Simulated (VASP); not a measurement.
**A single sheet of MoS2: what the settings do to the level below the vacuum**

Aim: find which settings matter for a slab model of a single sheet of MoS2, and what they cost.

Program: VASP 6.6.1. Level of theory: PBE, no spin polarisation; plane waves and PAW (S, Mo), in the first sound run; inputs show where later runs differ. Results are calculated unless marked as measured.

Most raw output is cut from this account.

## Step 1: The structure

The cell holds 3 atoms: 2 S and 1 Mo. Cell: a = 3.160 Å, b = 3.160 Å, c = 18.081 Å, α = 90.0°, β = 90.0°, γ = 120.0°. It derives from MoS2. 1 sheet cut from a layered arrangement of the crystal. Vacuum lies along c.

As a file:

```
S Mo
1.0
     3.16000    0.00000    0.00000
    -1.58000    2.73664    0.00000
     0.00000    0.00000   18.08115
S Mo
2 1
Direct
  0.00000 0.00000 0.58520
  0.00000 0.00000 0.41480
  0.66667 0.33333 0.49983
```

## Step 2: The base run

The base run sets the number that all others are held against.

INCAR reads:

```
SYSTEM = MoS2
PREC = Normal
ENCUT = 350
EDIFF = 1E-06
NELM = 120
ISMEAR = 0
SIGMA = 0.05
LREAL = .FALSE.
ALGO = Normal
GGA = PE
NBANDS = 15
LASPH = .TRUE.
LORBIT = 11
LWAVE = .FALSE.
LCHARG = .FALSE.
KPAR = 4
IDIPOL = 3
LDIPOL = .TRUE.
DIPOL = 0.5 0.5 0.5
LVHAR = .TRUE.
LVACPOTAV = .TRUE.
NEDOS = 1500
```

POSCAR reads:

```
MoS2
1.0
    3.1600000000      0.0000000000      0.0000000000
   -1.5800000000      2.7366402760      0.0000000000
    0.0000000000      0.0000000000     18.0811500000
S Mo
2 1
Direct
    0.0000000000      0.0000000000      0.5852033750
    0.0000000000      0.0000000000      0.4147966250
    0.6666666670      0.3333333330      0.4998299330
```

KPOINTS reads:

```
Automatic mesh
0
Gamma
9 9 1
0 0 0
```

Potentials, in the order of the species: S and Mo (PBE family, release 64).

On the command line:

```console
mpirun -np 4 vasp_std
```

It took 6.4 s on 4 MPI ranks of AMD EPYC 7R43, shared host; peak memory 0.47 GiB.

This run has no spin polarisation, so a moment on Mo, if there is one, isn't seen. The gap is read on the k-mesh alone, so it is an upper bound where the band edges lie off the mesh. The data set Mo keeps the semicore shell frozen, which is cheaper and a little less accurate.

Numbers from this step:

* electronic cycles: 22
* electrons: 18
* free energy (TOTEN): -21.77 eV
* Fermi energy: -1.921 eV
* labelled metallic, from the levels on this mesh: no
* dipole moment: 0, 0, -2.51e-4 e·Å
* vacuum levels: 3.784, 3.789 eV
* ionisation potentials of the upper and lower face: 5.916, 5.921 eV
* electron affinities of the upper and lower face: 4.242, 4.247 eV
* highest filled level below the vacuum: 5.916 eV
* gap on the k-mesh: 1.674 eV
* least direct gap on the k-mesh: 1.711 eV

Zero at the Fermi level. Table of planar average of the electrostatic potential by height:

height (Å), planar average of the electrostatic potential (eV) and a bar from the least value:
```
      0.0        5.7 ##############################
      0.5        5.7 ##############################
      1.0        5.7 ##############################
      1.5        5.7 ##############################
      2.0        5.7 ##############################
      2.5        5.7 ##############################
      3.0        5.7 ##############################
      3.5        5.7 ##############################
      4.0        5.7 ##############################
      4.5        5.7 ##############################
      5.0        5.7 ##############################
      5.5        5.6 ##############################
      6.0        5.2 #############################
      6.5        3.5 ###########################
      7.0       -5.4 #############
      7.5      -14.5 
      8.0       -8.8 ########
      8.5       -6.3 ############
      9.0       -8.6 #########
      9.5       -6.7 ###########
     10.0       -7.4 ###########
     10.5      -14.4 
     11.0       -7.6 ##########
     11.5        2.9 ##########################
     12.0        5.1 #############################
     12.5        5.6 ##############################
     13.0        5.7 ##############################
     13.5        5.7 ##############################
     14.0        5.7 ##############################
     14.5        5.7 ##############################
     15.0        5.7 ##############################
     15.5        5.7 ##############################
     16.0        5.7 ##############################
     16.5        5.7 ##############################
     17.0        5.7 ##############################
     17.5        5.7 ##############################
```

Density of states in the PAW spheres, an atom over height of the layer and energy from the Fermi level.

Values in states/eV, 22 rows by 3 columns, each cell a mean:
```
0.00 0.00 0.00
0.00 0.03 0.00
0.10 0.85 0.10
0.23 1.41 0.22
0.54 1.11 0.54
0.40 0.35 0.40
0.84 0.99 0.85
0.35 0.69 0.36
0.31 0.89 0.30
0.41 0.80 0.41
0.63 1.28 0.62
0.51 0.90 0.50
0.55 0.96 0.55
0.14 0.23 0.15
0.30 0.51 0.30
0.61 1.29 0.60
0.26 0.51 0.25
0.04 0.07 0.04
0.00 0.00 0.00
0.00 0.00 0.00
0.00 0.00 0.00
0.00 0.00 0.00
```
Columns: height of the layer (Å) from 7.5 to 10.6; rows upwards: energy from the Fermi level (eV) from -7.9 to 0.5.

Force by atom:

```
atom  x (eV/Å)  y (eV/Å)  z (eV/Å)   size
  S1     0.000     0.000     0.572  0.572
  S2     0.000     0.000    -0.673  0.673
 Mo3     0.000     0.000     0.101  0.101
```

The highest filled level lies 5.92 eV below the vacuum at the upper face.

Only the dipole across the slab is computed (IDIPOL = 3); zeros along the plane are no results.

The map of layer states is cut here 0.5 eV above the Fermi level, so it leaves out the states above that.

## Step 3: Another mesh, mesh points along a 3, k-mesh 3×3×1

The mesh decides how well the Fermi level or the band edge is found.

INCAR, as its differences from that of step 2:

```diff
@@ -15,3 +15,3 @@
 LCHARG = .FALSE.
-KPAR = 4
+NCORE = 4
 IDIPOL = 3
@@ -21,2 +21 @@
 LVACPOTAV = .TRUE.
-NEDOS = 1500
```

POSCAR is that of step 2.

KPOINTS reads:

```
Automatic mesh
0
Gamma
3 3 1
0 0 0
```

On the command line:

```console
mpirun -np 4 vasp_std
```

Elapsed: 3.6 s, on 4 MPI ranks; peak memory 0.29 GiB.

A gap read on the k-mesh alone can miss the band edges.

Numbers from this step:

```
free energy (TOTEN)                               : -21.82 eV
Fermi energy                                      : -1.836 eV
dipole moment                                     : 0, 0, -3.57e-4 e·Å
vacuum levels                                     : 3.788, 3.795 eV
ionisation potentials of the upper and lower face : 5.878, 5.885 eV
electron affinities of the upper and lower face   : 4.209, 4.216 eV
highest filled level below the vacuum             : 5.878 eV
gap on the k-mesh                                 : 1.669 eV
least direct gap on the k-mesh                    : 1.669 eV
```

Force by atom:

```
atom  x (eV/Å)  y (eV/Å)  z (eV/Å)   size
  S1     0.000     0.000     0.405  0.405
  S2     0.000     0.000    -0.507  0.507
 Mo3     0.000     0.000     0.101  0.101
```

Against the base run its depth below the vacuum changes by -0.04 eV and the energy by -14.4 meV an atom.

## Step 4: Another mesh, mesh points along a 6, k-mesh 6×6×1

INCAR, as its differences from that of step 3:

```diff
@@ -15,3 +15,3 @@
 LCHARG = .FALSE.
-NCORE = 4
+KPAR = 4
 IDIPOL = 3
```

POSCAR is that of step 3.

KPOINTS reads:

```
Automatic mesh
0
Gamma
6 6 1
0 0 0
```

On the command line:

```console
mpirun -np 4 vasp_std
```

Wall time 5.4 s (4 MPI ranks); peak memory 0.45 GiB; 19 s of CPU time.

Against the base run its depth below the vacuum changes by -0.00 eV and the energy by +0.5 meV an atom.

## Step 5: Another mesh, mesh points along a 12, k-mesh 12×12×1

INCAR is that of step 4.

POSCAR is that of step 4.

KPOINTS reads:

```
Automatic mesh
0
Gamma
12 12 1
0 0 0
```

On the command line:

```console
mpirun -np 4 vasp_std
```

It took 8 s on 4 MPI ranks; peak memory 0.48 GiB.

Against the base run its depth below the vacuum changes by +0.00 eV and the energy by -0.0 meV an atom.

## Step 6: Side by side

Times are for 4 MPI ranks of AMD EPYC 7R43, shared host. Results by setting:

```
no.  mesh points along a  highest filled level below the vacuum (eV)  energy at zero smearing (eV)   time  memory (GiB)
  1                    3                                       5.878                        -21.82  3.6 s          0.29
  2                    6                                       5.915                        -21.77  5.4 s          0.45
  3                   12                                       5.916                        -21.77    8 s          0.48
```

## Step 7: Another vacuum, vacuum width 5

Too little vacuum lets the faces of neighbouring images overlap, and too much only costs plane waves.

INCAR is that of step 5.

POSCAR reads:

```
MoS2
1.0
    3.1600000000      0.0000000000      0.0000000000
   -1.5800000000      2.7366402760      0.0000000000
    0.0000000000      0.0000000000      8.0811500078
S Mo
2 1
Direct
    0.0000000000      0.0000000000      0.6906380902
    0.0000000000      0.0000000000      0.3093619098
    0.6666666670      0.3333333330      0.4996194840
```

KPOINTS reads:

```
Automatic mesh
0
Gamma
9 9 1
0 0 0
```

On the command line:

```console
mpirun -np 4 vasp_std
```

The job ended after 3.2 s (4 MPI ranks; peak memory 0.4 GiB).

This step gave:

| Property | Result |
| --- | --- |
| electronic cycles | 15 |
| free energy (TOTEN) | -21.74 eV |
| Fermi energy | 2.800 eV |
| dipole moment | 0, 0, -2.36e-4 e·Å |
| gap on the k-mesh | 1.716 eV |
| least direct gap on the k-mesh | 1.716 eV |

Force by atom:

```
atom  x (eV/Å)  y (eV/Å)  z (eV/Å)   size
  S1     0.000     0.000     0.569  0.569
  S2     0.000     0.000    -0.672  0.672
 Mo3     0.000     0.000     0.103  0.103
```

The program found no flat vacuum in this gap and printed no vacuum level, so no level below the vacuum can be given.

## Step 8: Another vacuum, vacuum width 8

INCAR is that of step 7.

POSCAR reads:

```
MoS2
1.0
    3.1600000000      0.0000000000      0.0000000000
   -1.5800000000      2.7366402760      0.0000000000
    0.0000000000      0.0000000000     11.0811500078
S Mo
2 1
Direct
    0.0000000000      0.0000000000      0.6390266356
    0.0000000000      0.0000000000      0.3609733644
    0.6666666670      0.3333333330      0.4997225011
```

KPOINTS is that of step 7.

On the command line:

```console
mpirun -np 4 vasp_std
```

The job ended after 4.4 s (4 MPI ranks; peak memory 0.44 GiB; 14 s of CPU time).

Against the base run its depth below the vacuum changes by -0.01 eV and the energy by -0.1 meV an atom.

## Step 9: Another vacuum, vacuum width 24

INCAR is that of step 8.

POSCAR reads:

```
MoS2
1.0
    3.1600000000      0.0000000000      0.0000000000
   -1.5800000000      2.7366402760      0.0000000000
    0.0000000000      0.0000000000     27.0811500078
S Mo
2 1
Direct
    0.0000000000      0.0000000000      0.5568873554
    0.0000000000      0.0000000000      0.4431126446
    0.6666666670      0.3333333330      0.4998864521
```

KPOINTS is that of step 8.

On the command line:

```console
mpirun -np 4 vasp_std
```

Run time: 8.8 s. Hardware: 4 MPI ranks; peak memory 0.55 GiB.

Against the base run its depth below the vacuum changes by +0.00 eV and the energy by +0.1 meV an atom.

## Step 10: Side by side

Times are for 4 MPI ranks of AMD EPYC 7R43, shared host. The runs compared:

```
no.  vacuum width  electronic cycles  free energy (TOTEN) (eV)  gap on the k-mesh (eV)  least direct gap on the k-mesh (eV)   time  memory (GiB)
  1             5                 15                    -21.74                   1.716                                1.716  3.2 s           0.4
  2             8                 18                    -21.77                   1.677                                1.711  4.4 s          0.44
  3            24                 24                    -21.77                   1.673                                1.711  8.8 s          0.55
```

## Step 11: A lower cutoff, ENCUT 210

A lower cutoff is cheaper, and the test is whether a potential difference survives it better than the total energy.

INCAR, as its differences from that of step 9:

```diff
@@ -2,3 +2,3 @@
 PREC = Normal
-ENCUT = 350
+ENCUT = 210
 EDIFF = 1E-06
```

POSCAR reads:

```
MoS2
1.0
    3.1600000000      0.0000000000      0.0000000000
   -1.5800000000      2.7366402760      0.0000000000
    0.0000000000      0.0000000000     18.0811500000
S Mo
2 1
Direct
    0.0000000000      0.0000000000      0.5852033750
    0.0000000000      0.0000000000      0.4147966250
    0.6666666670      0.3333333330      0.4998299330
```

KPOINTS is that of step 9.

On the command line:

```console
mpirun -np 4 vasp_std
```

Run time: 4.4 s. Hardware: 4 MPI ranks; peak memory 0.41 GiB.

This step gave:

- electronic cycles: 22
- free energy (TOTEN): -21.69 eV
- Fermi energy: -1.879 eV
- dipole moment: 0, 0, -2.42e-4 e·Å
- vacuum levels: 3.764, 3.769 eV
- ionisation potentials of the upper and lower face: 5.892, 5.897 eV
- electron affinities of the upper and lower face: 4.218, 4.223 eV
- highest filled level below the vacuum: 5.892 eV
- gap on the k-mesh: 1.674 eV
- least direct gap on the k-mesh: 1.712 eV

Against the base run its depth below the vacuum changes by -0.02 eV and the energy by +26.7 meV an atom.

## Step 12: A lower cutoff, ENCUT 280

INCAR, as its differences from that of step 11:

```diff
@@ -2,3 +2,3 @@
 PREC = Normal
-ENCUT = 210
+ENCUT = 280
 EDIFF = 1E-06
```

POSCAR is that of step 11.

KPOINTS is that of step 11.

On the command line:

```console
mpirun -np 4 vasp_std
```

It took 6 s on 4 MPI ranks; peak memory 0.43 GiB; 21 s of CPU time.

Numbers from this step:

| Property | Result |
| --- | --- |
| electronic cycles | 23 |
| free energy (TOTEN) | -21.75 eV |
| Fermi energy | -1.916 eV |
| dipole moment | 0, 0, -2.49e-4 e·Å |
| vacuum levels | 3.785, 3.79 eV |
| ionisation potentials of the upper and lower face | 5.915, 5.921 eV |
| electron affinities of the upper and lower face | 4.244, 4.249 eV |
| highest filled level below the vacuum | 5.915 eV |
| gap on the k-mesh | 1.672 eV |
| least direct gap on the k-mesh | 1.710 eV |

Against the base run its depth below the vacuum changes by -0.00 eV and the energy by +7.0 meV an atom.

## Step 13: Another smearing width, SIGMA 0.02

The width trades sharpness at the Fermi level against the mesh needed.

INCAR, as its differences from that of step 12:

```diff
@@ -2,3 +2,3 @@
 PREC = Normal
-ENCUT = 280
+ENCUT = 350
 EDIFF = 1E-06
@@ -6,3 +6,3 @@
 ISMEAR = 0
-SIGMA = 0.05
+SIGMA = 0.02
 LREAL = .FALSE.
```

POSCAR is that of step 12.

KPOINTS is that of step 12.

On the command line:

```console
mpirun -np 4 vasp_std
```

Run time: 6 s. Hardware: 4 MPI ranks; peak memory 0.47 GiB; 21 s of CPU time.

Numbers from this step:

| Property | Result |
| --- | --- |
| electronic cycles | 22 |
| free energy (TOTEN) | -21.77 eV |
| Fermi energy | -2.006 eV |
| dipole moment | 0, 0, -2.51e-4 e·Å |
| vacuum levels | 3.784, 3.789 eV |
| ionisation potentials of the upper and lower face | 5.916, 5.921 eV |
| electron affinities of the upper and lower face | 4.242, 4.247 eV |
| highest filled level below the vacuum | 5.916 eV |
| gap on the k-mesh | 1.674 eV |
| least direct gap on the k-mesh | 1.711 eV |

Against the base run its depth below the vacuum changes by +0.00 eV and the energy by +0.0 meV an atom.

## Step 14: Another smearing width, SIGMA 0.4

INCAR, as its differences from that of step 13:

```diff
@@ -6,3 +6,3 @@
 ISMEAR = 0
-SIGMA = 0.02
+SIGMA = 0.4
 LREAL = .FALSE.
```

POSCAR is that of step 13.

KPOINTS is that of step 13.

On the command line:

```console
mpirun -np 4 vasp_std
```

Run time: 6 s. Hardware: 4 MPI ranks; peak memory 0.47 GiB.

This step gave:

```
energy at zero smearing : -21.77 eV
Fermi energy            : -1.268 eV
```

Against the base run its depth below the vacuum changes by +0.00 eV and the energy by +0.0 meV an atom.

## Step 15: Another level, functional LDA, disp none

This step: LDA, no spin polarisation; plane waves and PAW (S, Mo) (VASP 6.6.1).

Beside the numerical settings stands the choice of exchange and correlation.

INCAR, as its differences from that of step 14:

```diff
@@ -6,6 +6,6 @@
 ISMEAR = 0
-SIGMA = 0.4
+SIGMA = 0.05
 LREAL = .FALSE.
 ALGO = Normal
-GGA = PE
+GGA = CA
 NBANDS = 15
```

POSCAR is that of step 14.

KPOINTS is that of step 14.

On the command line:

```console
mpirun -np 4 vasp_std
```

It took 4.6 s on 4 MPI ranks; peak memory 0.43 GiB.

The PAW data sets were made with PBE, though LDA sets exist; this is a small mismatch.

Numbers from this step:

```yaml
electronic_cycles: 23
free_energy_toten: -24.39 eV
fermi_energy: -2.158 eV
dipole_moment: 0, 0, -2.69e-4 e·Å
vacuum_levels: 3.801, 3.807 eV
ionisation_potentials_of_the_upper_and_lower_face: 6.166, 6.171 eV
electron_affinities_of_the_upper_and_lower_face: 4.493, 4.499 eV
highest_filled_level_below_the_vacuum: 6.166 eV
gap_on_the_k_mesh: 1.672 eV
least_direct_gap_on_the_k_mesh: 1.720 eV
```

Force by atom:

```
atom  x (eV/Å)  y (eV/Å)  z (eV/Å)   size
  S1     0.000     0.000     0.064  0.064
  S2     0.000     0.000    -0.163  0.163
 Mo3     0.000     0.000     0.100  0.100
```

Against the base run its depth below the vacuum changes by +0.25 eV.

## Step 16: Another level, functional PBEsol, disp none

This step: PBEsol, no spin polarisation; plane waves and PAW (S, Mo) (VASP 6.6.1).

INCAR, as its differences from that of step 15:

```diff
@@ -9,3 +9,3 @@
 ALGO = Normal
-GGA = CA
+GGA = PS
 NBANDS = 15
```

POSCAR is that of step 15.

KPOINTS is that of step 15.

On the command line:

```console
mpirun -np 4 vasp_std
```

Elapsed: 6 s, on 4 MPI ranks; peak memory 0.47 GiB; 22 s of CPU time.

The PAW data sets were made with PBE, which is usual practice but a small mismatch for other functionals.

Against the base run its depth below the vacuum changes by +0.04 eV.

## Step 17: Another level, functional RPBE, disp none

This step: RPBE, no spin polarisation; plane waves and PAW (S, Mo) (VASP 6.6.1).

INCAR, as its differences from that of step 16:

```diff
@@ -9,3 +9,3 @@
 ALGO = Normal
-GGA = PS
+GGA = RP
 NBANDS = 15
```

POSCAR is that of step 16.

KPOINTS is that of step 16.

On the command line:

```console
mpirun -np 4 vasp_std
```

It took 5.8 s on 4 MPI ranks; peak memory 0.47 GiB; 21 s of CPU time.

Against the base run its depth below the vacuum changes by -0.09 eV.

## Step 18: Another level, functional optB88-vdW, disp nonlocal

This step: optB88-vdW, no spin polarisation; plane waves and PAW (S, Mo) (VASP 6.6.1).

INCAR, as its differences from that of step 17:

```diff
@@ -9,5 +9,9 @@
 ALGO = Normal
-GGA = RP
+GGA = BO
+AGGAC = 0
+LUSE_VDW = .TRUE.
+PARAM1 = 0.1833333333
+PARAM2 = 0.22
+LASPH = .TRUE.
 NBANDS = 15
-LASPH = .TRUE.
 LORBIT = 11
```

POSCAR is that of step 17.

KPOINTS is that of step 17.

On the command line:

```console
mpirun -np 4 vasp_std
```

The job ended after 28 s (4 MPI ranks; peak memory 1 GiB; 1.8 min of CPU time).

Against the base run its depth below the vacuum changes by +0.27 eV.

## Step 19: Another level, functional r2SCAN, disp none

This step: r2SCAN, no spin polarisation; plane waves and PAW (S, Mo) (VASP 6.6.1).

INCAR, as its differences from that of step 18:

```diff
@@ -9,7 +9,3 @@
 ALGO = Normal
-GGA = BO
-AGGAC = 0
-LUSE_VDW = .TRUE.
-PARAM1 = 0.1833333333
-PARAM2 = 0.22
+METAGGA = R2SCAN
 LASPH = .TRUE.
```

POSCAR is that of step 18.

KPOINTS is that of step 18.

On the command line:

```console
mpirun -np 4 vasp_std
```

Run time: 17 s. Hardware: 4 MPI ranks; peak memory 0.49 GiB.

Against the base run its depth below the vacuum changes by +0.20 eV.

[end of part 1 of 2]

[Lines on the potential files, build, host, timing and source positions are cut from VASP's logs without a mark.]

[Logs are printed without paths, hosts, clocks, repeated set-up lines and the standing remarks that a program may print on its own settings, such as how far it seeks lower states.]

[Hosts, paths, dates, database ids (printed as entryN), source tags and the programs' standing remarks are cut or masked in the printed files.]

[In band tables of VASP the shares of atoms and orbitals are scaled to a sum of 1 inside the atoms' spheres.]

[Runs that stopped without an error message from VASP are left out.]
